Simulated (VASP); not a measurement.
# ZnAu (Pm-3m) in VASP: further runs

ZnAu is run at these levels: PBE; tasks: single point, relaxation of cell and atoms.

Program: VASP 6.6.1. These are calculated values, not measurements. Logs are shortened: lines on timing, memory, paths and dates and some standing lists are left out, and cuts for length are marked.

## (1) The cell of the first run

The structure is cubic, space group Pm-3m (No. 221). Conventional cell: a = 3.186 Å, b = 3.186 Å, c = 3.186 Å, α = 90.00°, β = 90.00°, γ = 90.00°. Zn (site symmetry m-3m) has 8 Au at 2.76 Å and 6 Zn at 3.19 Å within 3.6 Å. Within 3.6 Å of Au (site symmetry m-3m) lie 8 Zn at 2.76 Å and 6 Au at 3.19 Å.

## (2) Single point, PBE

INCAR reads:

```
SYSTEM = ZnAu
PREC = Accurate
ENCUT = 520
EDIFF = 1E-6
ISMEAR = 1
SIGMA = 0.2
LREAL = .False.
LASPH = .True.
NELM = 100
ALGO = Fast
ISIF = 2
LWAVE = .False.
LCHARG = .False.
GGA = PE
NBANDS = 18
```

KPOINTS reads:

```
Automatic mesh
0
Gamma
  16 16 16
  0 0 0
```

POSCAR reads:

```
ZnAu
1.0
    3.1861760015      0.0000000000      0.0000000000
    0.0000000000      3.1861760015      0.0000000000
    0.0000000000      0.0000000000      3.1861760015
Zn Au
1 1
Direct
    0.5000000000      0.5000000000      0.5000000000
    0.0000000000      0.0000000000      0.0000000000
```

Potentials or basis: VASP PAW PBE potentials, release 64 (Zn, Au).

The run is started by

```console
$ cat potpaw_PBE.64/Zn/POTCAR potpaw_PBE.64/Au/POTCAR > POTCAR
$ mpirun -np 1 vasp_std > vasp.out
```

OUTCAR:

```text
SYSTEM = ZnAu
   PREC = Accurate
   ENCUT = 520
   EDIFF = 1E-6
   ISMEAR = 1
   LREAL = .False.
   LASPH = .True.
   NELM = 100
   ISIF = 2
   GGA = PE

 ion  position               nearest neighbor table
   1  0.500  0.500  0.500-   2 2.76   2 2.76   2 2.76   2 2.76   2 2.76   2 2.76   2 2.76   2 2.76

   2  0.000  0.000  0.000-   1 2.76   1 2.76   1 2.76   1 2.76   1 2.76   1 2.76   1 2.76   1 2.76

  LATTYP: Found a simple cubic cell.
 ALAT       =     3.1861760015

  Lattice vectors:

 A1 = (   3.1861760015,   0.0000000000,   0.0000000000)
 A2 = (   0.0000000000,   3.1861760015,   0.0000000000)
 A3 = (   0.0000000000,   0.0000000000,   3.1861760015)

Analysis of symmetry for initial positions (statically):
=====================================================================
 Subroutine PRICEL returns:
 Original cell was already a primitive cell.

 Routine SETGRP: Setting up the symmetry group for a
 simple cubic supercell.

 Subroutine GETGRP returns: Found 48 space group operations
 (whereof 48 operations were pure point group operations)
 out of a pool of 48 trial point group operations.

The static configuration has the point symmetry O_h .

Analysis of symmetry for dynamics (positions and initial velocities):
=====================================================================
 Subroutine PRICEL returns:
 Original cell was already a primitive cell.

 Routine SETGRP: Setting up the symmetry group for a
 simple cubic supercell.

 Subroutine GETGRP returns: Found 48 space group operations
 (whereof 48 operations were pure point group operations)
 out of a pool of 48 trial point group operations.

The dynamic configuration has the point symmetry O_h .

 Subroutine INISYM returns: Found 48 space group operations
 (whereof 48 operations are pure point group operations),
 and found     1 'primitive' translations

----------------------------------------------------------------------------------------

                                     Primitive cell

  volume of cell :      32.3452

  direct lattice vectors                    reciprocal lattice vectors
     3.186176001  0.000000000  0.000000000     0.313855857  0.000000000  0.000000000
     0.000000000  3.186176001  0.000000000     0.000000000  0.313855857  0.000000000
     0.000000000  0.000000000  3.186176001     0.000000000  0.000000000  0.313855857

  length of vectors
     3.186176001  3.186176001  3.186176001     0.313855857  0.313855857  0.313855857

  position of ions in fractional coordinates (direct lattice)
     0.500000000  0.500000000  0.500000000
     0.000000000  0.000000000  0.000000000

  ion indices of the primitive-cell ions
   primitive index   ion index
                 1           1
                 2           2

----------------------------------------------------------------------------------------

 KPOINTS: Automatic mesh

Automatic generation of k-mesh.
 Grid dimensions read from file:
 generate k-points for:   16   16   16

 Generating k-lattice:

  Cartesian coordinates                     Fractional coordinates (reciprocal lattice)
     0.019615991  0.000000000  0.000000000     0.062500000  0.000000000  0.000000000
     0.000000000  0.019615991  0.000000000     0.000000000  0.062500000  0.000000000
     0.000000000  0.000000000  0.019615991     0.000000000  0.000000000  0.062500000

  Length of vectors
     0.019615991  0.019615991  0.019615991

  Shift w.r.t. Gamma in fractional coordinates (k-lattice)
     0.000000000  0.000000000  0.000000000

 Subroutine IBZKPT returns following result:
 ===========================================

 Found    165 irreducible k-points:

 Following reciprocal coordinates:
            Coordinates               Weight
  0.000000  0.000000  0.000000      1.000000
  0.062500  0.000000  0.000000      6.000000
  0.125000  0.000000  0.000000      6.000000
  0.187500  0.000000  0.000000      6.000000
  0.250000  0.000000  0.000000      6.000000
  0.312500  0.000000  0.000000      6.000000
[... 16 lines left out ...]
  0.437500  0.125000  0.000000     24.000000
  0.500000  0.125000  0.000000     12.000000
 [... further k-points ...]
   k-points           NKPTS =    165   k-points in BZ     NKDIM =    165   number of bands    NBANDS=     18
   number of dos      NEDOS =    301   number of ions     NIONS =      2
   total plane-waves  NPLWV =  13824
   dimension x,y,z NGX =    24 NGY =   24 NGZ =   24
   dimension x,y,z NGXF=    48 NGYF=   48 NGZF=   48
   ions per type =               1   1
   NGX,Y,Z   is equivalent  to a cutoff of  12.52, 12.52, 12.52 a.u.
   NGXF,Y,Z  is equivalent  to a cutoff of  25.05, 25.05, 25.05 a.u.
 SYSTEM =  ZnAu
   PREC   = accura    normal or accurate (medium, high low for compatibility)
   ISTART =      0    job   : 0-new  1-cont  2-samecut
   ICHARG =      2    charge: 1-file 2-atom 10-const
   ISPIN  =      1    spin polarized calculation?
   LNONCOLLINEAR =      F non collinear calculations
   LSORBIT =      F    spin-orbit coupling
   LASPH  =      T    aspherical Exc in radial PAW
   ENCUT  =  520.0 eV  38.22 Ry    6.18 a.u.   5.92  5.92  5.92*2*pi/ulx,y,z
   NELM   =    100;   NELMIN=  2; NELMDL= -5     # of ELM steps
   EDIFF  = 0.1E-05   stopping-criterion for ELM
   LREAL  =      F    real-space projection
   EDIFFG = 0.1E-04   stopping-criterion for IOM
   NSW    =      0    number of steps for IOM
   IBRION =     -1    ionic relax: 0-MD 1-quasi-New 2-CG
   NFREE  =      0    steps in history (QN), initial steepest desc. (CG)
   ISIF   =      2    stress and relaxation
   ISYM   =      2    0-nonsym 1-usesym 2-fastsym
   POTIM  = 0.5000    time-step for ionic-motion
   TEBEG  =    0.0;   TEEND  =   0.0 temperature during run
   PSTRESS=    0.0 pullay stress
   NELECT =      23.0000    total number of electrons
   NUPDOWN=      -1.0000    fix difference up-down
   EMIN   =  10.00;   EMAX   =-10.00  energy-range for DOS
   EFERMI =   0.00;   METHOD = LEGACY
   ISMEAR =     1;   SIGMA  =   0.20  broadening in eV -4-tet -1-fermi 0-gaus
   EFERMI_NEDOS =   21; number of points for ismear=-14 and -15
   IALGO  =     68    algorithm
   IMIX   =      4    mixing-type and parameters
     AMIX     =   0.40;   BMIX     =  1.00
     AMIX_MAG =   1.60;   BMIX_MAG =  1.00
  volume/ion in A,a.u.               =      16.17       109.14
  Fermi-wavevector in a.u.,A,eV,Ry     =   1.461216  2.761297 29.050500  2.135151
  Thomas-Fermi vector in A             =   2.577574
   LORBIT       =      0    0 simple, 1 ext, 2 COOP (PROOUT), +10 PAW based schemes
   GGA     = PE    functional components
   LHFCALC =     F    Hartree Fock is set to
   AEXX    =    0.0000 exact exchange contribution
   IVDW    =     0    specifies the selected vdW correction
   LEPSILON=     F    determine dielectric tensor
   LRPA    =     F    only Hartree local field effects (RPA)
 non-spin polarized calculation
 RMM-DIIS sequential band-by-band and
 Methfessel and Paxton  Order N= 1 SIGMA  =   0.20
  energy-cutoff  :      520.00
  volume of cell :       32.35
 maximum number of plane-waves:       912
 NGX is ok and might be reduce to    24
   NGX = 11   NGY = 11   NGZ = 11

 number of electron      23.0000040 magnetization

 Free energy of the ion-electron system (eV)
  ---------------------------------------------------
  ext. energy  EPLUGINS =         0.00000000
  ---------------------------------------------------
  free energy    TOTEN  =        -4.75104933 eV

  energy without entropy =       -4.75112538  energy(sigma->0) =       -4.75107468

 E-fermi :   6.6254     XC(G=0): -12.1674

 val. band max:        6.5930473887   @ k =   0.4375   0.3125   0.2500
 cond. band min:       6.6590895998   @ k =   0.4375   0.4375   0.1875
 fundamental gap:      0.0660422111
 Fermi energy:         6.6253969698

 k-point     1 :       0.0000    0.0000    0.0000
  band No.  band energies     occupation
      1      -3.6305      2.00000
      2      -1.3080      2.00000
      3      -1.3080      2.00000
      4      -0.6999      2.00000
      5      -0.6999      2.00000
      6      -0.6999      2.00000
[... 10 lines left out ...]
     17      18.5160      0.00000
     18      24.8053      0.00000

 k-point     2 :       0.0625    0.0000    0.0000
  band No.  band energies     occupation
      1      -3.5630      2.00000
      2      -1.2946      2.00000
      3      -1.2894      2.00000
      4      -0.7008      2.00000
      5      -0.7008      2.00000
      6      -0.6947      2.00000
[... 10 lines left out ...]
     17      18.8304      0.00000
     18      24.7361      0.00000

 k-point     3 :       0.1250    0.0000    0.0000
  band No.  band energies     occupation
      1      -3.3626      2.00000
      2      -1.2559      2.00000
      3      -1.2364      2.00000
      4      -0.7033      2.00000
      5      -0.7033      2.00000
      6      -0.6801      2.00000
[... 10 lines left out ...]
     17      19.8153      0.00000
     18      24.5949      0.00000

 k-point     4 :       0.1875    0.0000    0.0000
  band No.  band energies     occupation
      1      -3.0362      2.00000
      2      -1.1959      2.00000
      3      -1.1579      2.00000
      4      -0.7066      2.00000
      5      -0.7066      2.00000
      6      -0.6578      2.00000
[... 10 lines left out ...]
     17      21.3341      0.00000
     18      23.9032      0.00000

 k-point     5 :       0.2500    0.0000    0.0000
  band No.  band energies     occupation
      1      -2.5969      2.00000
      2      -1.1218      2.00000
      3      -1.0659      2.00000
      4      -0.7095      2.00000
      5      -0.7095      2.00000
      6      -0.6313      2.00000
[... 10 lines left out ...]
     17      22.4525      0.00000
     18      22.7158      0.00000

 k-point     6 :       0.3125    0.0000    0.0000
  band No.  band energies     occupation
      1      -2.0695      2.00000
      2      -1.0433      2.00000
      3      -0.9723      2.00000
      4      -0.7112      2.00000
      5      -0.7112      2.00000
      6      -0.6043      2.00000
[... 10 lines left out ...]
     17      21.2695      0.00000
     18      21.4028      0.00000

 k-point     7 :       0.3750    0.0000    0.0000
  band No.  band energies     occupation
      1      -1.5075      2.00000
      2      -0.9728      2.00000
      3      -0.8802      2.00000
      4      -0.7117      2.00000
      5      -0.7117      2.00000
      6      -0.5810      2.00000
[... 10 lines left out ...]
     17      20.0683      0.00000
     18      20.0781      0.00000

 k-point     8 :       0.4375    0.0000    0.0000
  band No.  band energies     occupation
      1      -1.0714      2.00000
      2      -0.9233      2.00000
      3      -0.7396      2.00000
      4      -0.7115      2.00000
      5      -0.7115      2.00000
      6      -0.5653      2.00000
[... 10 lines left out ...]
     17      18.7857      0.00000
     18      18.7871      0.00000
[... 229 lines left out ...]
     17      21.2622      0.00000
     18      21.5127      0.00000

 k-point    20 :       0.2500    0.1250    0.0000
  band No.  band energies     occupation
      1      -2.3751      2.00000
      2      -1.0946      2.00000
      3      -1.0087      2.00000
      4      -0.7657      2.00000
      5      -0.6938      2.00000
      6      -0.6168      2.00000
[... 10 lines left out ...]
     17      20.2913      0.00000
     18      22.8510      0.00000

 k-point    21 :       0.3125    0.1250    0.0000
  band No.  band energies     occupation
      1      -1.8975      2.00000
      2      -1.0346      2.00000
      3      -0.9247      2.00000
      4      -0.7683      2.00000
      5      -0.6522      2.00000
      6      -0.6159      2.00000
[... 10 lines left out ...]
     17      19.7438      0.00000
     18      21.4497      0.00000

 k-point    22 :       0.3750    0.1250    0.0000
  band No.  band energies     occupation
      1      -1.4394      2.00000
      2      -0.9861      2.00000
      3      -0.8698      2.00000
      4      -0.7641      2.00000
      5      -0.6226      2.00000
      6      -0.5229      2.00000
[... 10 lines left out ...]
     17      19.8230      0.00000
     18      20.1616      0.00000

 k-point    23 :       0.4375    0.1250    0.0000
  band No.  band energies     occupation
      1      -1.1340      2.00000
      2      -0.9661      2.00000
      3      -0.8501      2.00000
      4      -0.7568      2.00000
      5      -0.6323      2.00000
      6      -0.2518      2.00000
[... 10 lines left out ...]
     17      18.9318      0.00000
     18      20.1366      0.00000

 k-point    24 :       0.5000    0.1250    0.0000
  band No.  band energies     occupation
      1      -1.0098      2.00000
      2      -0.9931      2.00000
      3      -0.8467      2.00000
      4      -0.7530      2.00000
      5      -0.6372      2.00000
      6      -0.0535      2.00000
[... 10 lines left out ...]
     17      17.9841      0.00000
     18      20.5583      0.00000

 [... further k-points ...]

------------------------ aborting loop because EDIFF is reached ----------------------------------------

  FORCE on cell =-STRESS in cart. coord.  units (eV):
  Direction    XX          YY          ZZ          XY          YZ          ZX
  --------------------------------------------------------------------------------------
  -------------------------------------------------------------------------------------
  Total        0.0156290      0.0156290      0.0156290     -0.0000000      0.0000000     -0.0000000
  in kB        0.7741644      0.7741644      0.7741644     -0.0000000      0.0000000     -0.0000000
  external PRESSURE =       0.7741644 kB  Pullay stress =       0.0000000 kB

 VOLUME and BASIS-vectors are now :
 -----------------------------------------------------------------------------
  energy-cutoff  :      520.00
  volume of cell :       32.35
      direct lattice vectors                 reciprocal lattice vectors
     3.186176001  0.000000000  0.000000000     0.313855857  0.000000000  0.000000000
     0.000000000  3.186176001  0.000000000     0.000000000  0.313855857  0.000000000
     0.000000000  0.000000000  3.186176001     0.000000000  0.000000000  0.313855857

 POSITION                                       TOTAL-FORCE (eV/Angst)
 -----------------------------------------------------------------------------------
      1.59309      1.59309      1.59309         0.000000      0.000000      0.000000
      0.00000      0.00000      0.00000         0.000000      0.000000      0.000000
 -----------------------------------------------------------------------------------
    total drift:                                0.000000      0.000000     -0.000000

  FREE ENERGIE OF THE ION-ELECTRON SYSTEM (eV)
  ---------------------------------------------------
  free  energy   TOTEN  =        -4.7510493316 eV

  energy  without entropy=       -4.7511253785  energy(sigma->0) =       -4.75107468
```

It took 36 s on 1 thread of AMD EPYC 9R45 (Zen 5), shared host; peak memory 0.19 GiB.

What came out:

```yaml
Free_energy: -4.7510 eV
Pressure: 0.1 GPa
Band_gap_on_the_k_mesh: zero (an odd number of electrons rules out a gap without spin polarisation)
```

Caveat: spin-orbit coupling is left out, which moves the levels of the heavy elements.

## (3) Relaxation of cell and atoms, PBE

INCAR reads:

```
PREC = Accurate
ENCUT = 600
EDIFF = 1E-7
ISMEAR = 1
SIGMA = 0.2
LREAL = False
LASPH = True
NELM = 60
ALGO = Normal
ISIF = 3
LWAVE = False
LCHARG = False
GGA = PE
IBRION = 2
NSW = 80
EDIFFG = -0.001
```

KPOINTS reads:

```
regular mesh
0
Gamma
  16 16 16
```

POSCAR reads:

```
ZnAu
1.0
    3.1866969170      0.0000000000      0.0000000000
    0.0000000000      3.1866969170      0.0000000000
    0.0000000000      0.0000000000      3.1866969170
Zn Au
1 1
Direct
    0.5000000000      0.5000000000      0.5000000000
    0.0000000000      0.0000000000      0.0000000000
```

Potentials or basis: VASP PAW PBE potentials, release 64 (Zn, Au).

The run is started by

```console
$ cat potpaw_PBE.64/Zn/POTCAR potpaw_PBE.64/Au/POTCAR > POTCAR
$ mpirun -np 1 vasp_std > vasp.out
```

OUTCAR:

```text
PREC = Accurate
   ENCUT = 600
   EDIFF = 1E-7
   ISMEAR = 1
   LREAL = False
   LASPH = True
   NELM = 60
   ISIF = 3
   GGA = PE
   IBRION = 2
   NSW = 80
   EDIFFG = -0.001

 ion  position               nearest neighbor table
   1  0.500  0.500  0.500-   2 2.76   2 2.76   2 2.76   2 2.76   2 2.76   2 2.76   2 2.76   2 2.76

   2  0.000  0.000  0.000-   1 2.76   1 2.76   1 2.76   1 2.76   1 2.76   1 2.76   1 2.76   1 2.76

  LATTYP: Found a simple cubic cell.
 ALAT       =     3.1866969170

  Lattice vectors:

[... 614 lines left out ...]
     12       4.2957      2.00000
     13      14.4748      0.00000
     14      14.7676      0.00000
     15      17.4333      0.00000

 [... further k-points ...]
[... 5 lines left out ...]
  --------------------------------------------------------------------------------------
  -------------------------------------------------------------------------------------
  Total        0.0003949      0.0003949      0.0003949     -0.0000000      0.0000000     -0.0000000
  in kB        0.0195531      0.0195531      0.0195531     -0.0000000      0.0000000     -0.0000000
  external PRESSURE =       0.0195531 kB  Pullay stress =       0.0000000 kB

 VOLUME and BASIS-vectors are now :
 -----------------------------------------------------------------------------
  energy-cutoff  :      600.00
  volume of cell :       32.36
      direct lattice vectors                 reciprocal lattice vectors
     3.186696917  0.000000000  0.000000000     0.313804553  0.000000000  0.000000000
     0.000000000  3.186696917  0.000000000     0.000000000  0.313804553  0.000000000
     0.000000000  0.000000000  3.186696917     0.000000000  0.000000000  0.313804553

 POSITION                                       TOTAL-FORCE (eV/Angst)
 -----------------------------------------------------------------------------------
      1.59335      1.59335      1.59335         0.000000      0.000000      0.000000
      0.00000      0.00000      0.00000         0.000000      0.000000      0.000000
 -----------------------------------------------------------------------------------
    total drift:                                0.000000      0.000000      0.000000

  FREE ENERGIE OF THE ION-ELECTRON SYSTEM (eV)
  ---------------------------------------------------
  free  energy   TOTEN  =        -4.7506931090 eV

  energy  without entropy=       -4.7507708875  energy(sigma->0) =       -4.75071904

 reached required accuracy - stopping structural energy minimisation
```

Wall time 44 s (1 thread of AMD EPYC 9R45 (Zen 5), shared host); peak memory 0.22 GiB.

What came out:

```yaml
Free_energy: -4.7507 eV
Pressure_after_relaxing: 0.0 GPa
Band_gap_on_the_k_mesh: zero (an odd number of electrons rules out a gap without spin polarisation)
```

Final structure:
```yaml
crystal:
  lattice:
    - [3.18670, 0.00000, 0.00000]
    - [0.00000, 3.18670, 0.00000]
    - [0.00000, 0.00000, 3.18670]
  atoms:
    - { symbol: Zn, position: [0.50000, 0.50000, 0.50000] }
    - { symbol: Au, position: [0.00000, 0.00000, 0.00000] }
```

Caveat: the relaxation stopped at its first step, so nothing moved; spin-orbit coupling is left out, which moves the levels of the heavy elements.

The gap in the log of VASP goes by the Fermi energy; the results here count the filled bands.